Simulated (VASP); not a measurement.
Set up this calculation in VASP 6.6.1, as the native input.

```
Task                   : single point
Functional             : PBE
Potentials or basis    : VASP PAW PBE potentials, release 64 (Ru_pv, Br)
Cutoff                 : 520 eV
k mesh                 : 3 × 3 × 3
Occupations            : fermi-dirac, width 0.1 eV
Spin                   : no spin polarisation
Dipole correction      : no
Further INCAR settings : ALGO = Normal; EDIFF = 1e-07; NBANDS = 37
```

The structure of RuBr6 (a cell with a defect) lies in POSCAR:

```
RuBr6
1.0
    6.5136735600     -0.0000002900      0.0000000000
   -3.2568365300      5.6410069200      0.0000000000
    0.0000000000      0.0000000000      5.8844340000
Ru Br
1 6
Direct
   -0.0005165886     -0.0020452023      1.0009032305
    0.3066372909      0.3058493126      0.2454215648
    0.0000155264      0.3075933117      0.7591324841
    0.6894662089     -0.0033490120      0.2428299816
    0.6917112661      0.6904514133      0.7566432048
   -0.0012545310      0.6882526568      0.2424953700
    0.3098997702      0.0000650752      0.7593100713
```

One way to write it, as run:

INCAR

```
SYSTEM = RuBr6
PREC     = Accurate       ! precision mode
ENCUT    = 520            ! plane-wave cutoff, eV
EDIFF    = 1E-7           ! SCF threshold, eV
ISMEAR   = -1             ! smearing method
SIGMA    = 0.1            ! smearing width, eV
LREAL    = .False.        ! projectors in reciprocal space
LASPH    = .True.         ! aspherical terms in the spheres
NELM     = 80             ! most SCF steps
ALGO     = Normal         ! electronic algorithm
ISIF     = 2              ! what is computed and relaxed
LWAVE    = .False.        ! write WAVECAR
LCHARG   = .False.        ! write CHGCAR
GGA      = PE             ! functional
NBANDS   = 37             ! bands
```

KPOINTS

```
Automatic mesh
0
Gamma
  3 3 3
  0 0 0
```

Potentials or basis: VASP PAW PBE potentials, release 64 (Ru_pv, Br).

Command:

```bash
$ cat potpaw_PBE.64/Ru_pv/POTCAR potpaw_PBE.64/Br/POTCAR > POTCAR
$ mpirun -np 1 vasp_std > vasp.out
```

Results of the run:

```
Pressure               : -0.7 GPa
Largest force          : 0.007 eV/Å
Band gap on the k mesh : none (metal or under the smearing width)
```

Caveat: the k mesh is coarse (spacing up to 0.37 Å⁻¹), so the values aren't converged.

It took 3 min on 1 thread of Intel(R) Xeon(R) Platinum 8259CL CPU @ 2.50GHz (Skylake/Cascade Lake), on a shared host, peak memory 0.36 GiB.
